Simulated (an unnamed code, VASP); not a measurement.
TlF: VASP beside the unnamed code

INCAR

```
  PREC = Accurate
  ENCUT = 520
  EDIFF = 1E-6
  ISMEAR = 0
  SIGMA = 0.05
  LREAL = F
  LASPH = T
  NELM = 60
  ALGO = Normal
  ISIF = 2
  LWAVE = F
  LCHARG = F
  LDIPOL = T
  IDIPOL = 3
  DIPOL = 0.5 0.5 0.500
  GGA = PS
  NBANDS = 50
```

KPOINTS

```
Automatic mesh
0
Gamma
  9 9 1
```

File POSCAR:

```
TlF
1.0
    3.9053536157      0.0000000000      0.0000000000
   -1.9526768079      3.3864423050      0.0000000000
    0.0000000000      0.0000000000     26.1675677200
F Tl
4 4
Direct
    0.6649382595      0.3298765191      0.2801396937
    0.9979859071      0.9959718141      0.4114615876
    0.3311874180      0.6623748359      0.5472837985
    0.6646038431      0.3292076862      0.6840572663
    0.3317913342      0.6635826683      0.3156146491
    0.6648204977      0.3296409955      0.4513770016
    0.9980100387      0.9960200774      0.5870529728
    0.3314108571      0.6628217142      0.7230130304
```

Input for the unnamed code:

```yaml
crystal:
  lattice:
    - [3.9053536157, 0.0, 0.0]
    - [-1.9526768079, 3.386442305, 0.0]
    - [0.0, 0.0, 26.16756772]
  atoms:
    - { symbol: F, position: [0.6649382595, 0.3298765191, 0.2801396937] }
    - { symbol: Tl, position: [0.3317913342, 0.6635826683, 0.3156146491] }
    - { symbol: F, position: [0.9979859071, 0.9959718141, 0.4114615876] }
    - { symbol: Tl, position: [0.6648204977, 0.3296409955, 0.4513770016] }
    - { symbol: F, position: [0.331187418, 0.6623748359, 0.5472837985] }
    - { symbol: Tl, position: [0.9980100387, 0.9960200774, 0.5870529728] }
    - { symbol: F, position: [0.6646038431, 0.3292076862, 0.6840572663] }
    - { symbol: Tl, position: [0.3314108571, 0.6628217142, 0.7230130304] }
basis:
  ecutwfc: 420
kpoints:
  mp_grid: { grid: [9, 9, 1] }
  band_path:
    path:
      - [0.5, 0, 0]
      - [0, 0, 0]
      - [0.3333333333333, 0.3333333333333, 0]
      - [0.5, 0, 0]
    npoints: 12
hamiltonian:
  xc: pbesol
scf:
  occupations: { method: gaussian, width: 0.05 }
  n_extra_bands: 22
output:
  forces: true
  eigenvalues: true
  populations: true
  fatbands: true
  write_density: true
  write_potential: true
  elf: true
  volumetric_format: npy
efield:
  axis: 3
  dipole_correction: true
  ramp_width: 0.04
```

Alike in both runs: task single point; functional PBEsol; k mesh 9 × 9 × 1; occupations gaussian, width 0.05 eV; no spin polarisation.

```csv
,VASP,unnamed code
version,VASP 6.6.1,unnamed code
potentials or method,"VASP PAW PBE potentials, release 64 (F, Tl_d)","scalar-relativistic, plane waves, PAW"
plane-wave cutoff (eV),520,420
valence electrons in the cell,80,80
```

```tsv
	VASP	unnamed code	unnamed code less VASP
gap on the k mesh at the Fermi level (eV)	none	none	-
rms of the force components (eV/Å)	0.006	0.001	-0.0047
work function, face that differs most (eV)	2.22	2.45	+0.229
```

A gap of «none» marks a metal or a gap that the smearing closes. The functional is the same, so the differences come from potentials, cutoffs and numerics. The unnamed code warned: «xc_potential_rough_in_thin_density».

Caveats: the PAW data sets were made with another functional, which shifts forces and pressure a little (VASP). The runs have no spin-orbit coupling, so splittings on Tl are missing.

How long it took:

- unnamed code: 49 s of wall time on 2 threads of an Intel Xeon Platinum 8488C (Sapphire Rapids), started by `dft run input.yaml --threads 2 --pin off --max-ram 4096MiB --backend cpu --events-out ev --progress --plain --runs-dir out`.

Each run was timed once on a shared host, so it is rough. A run may also have computed things that aren't shown. The unnamed code was a development build.
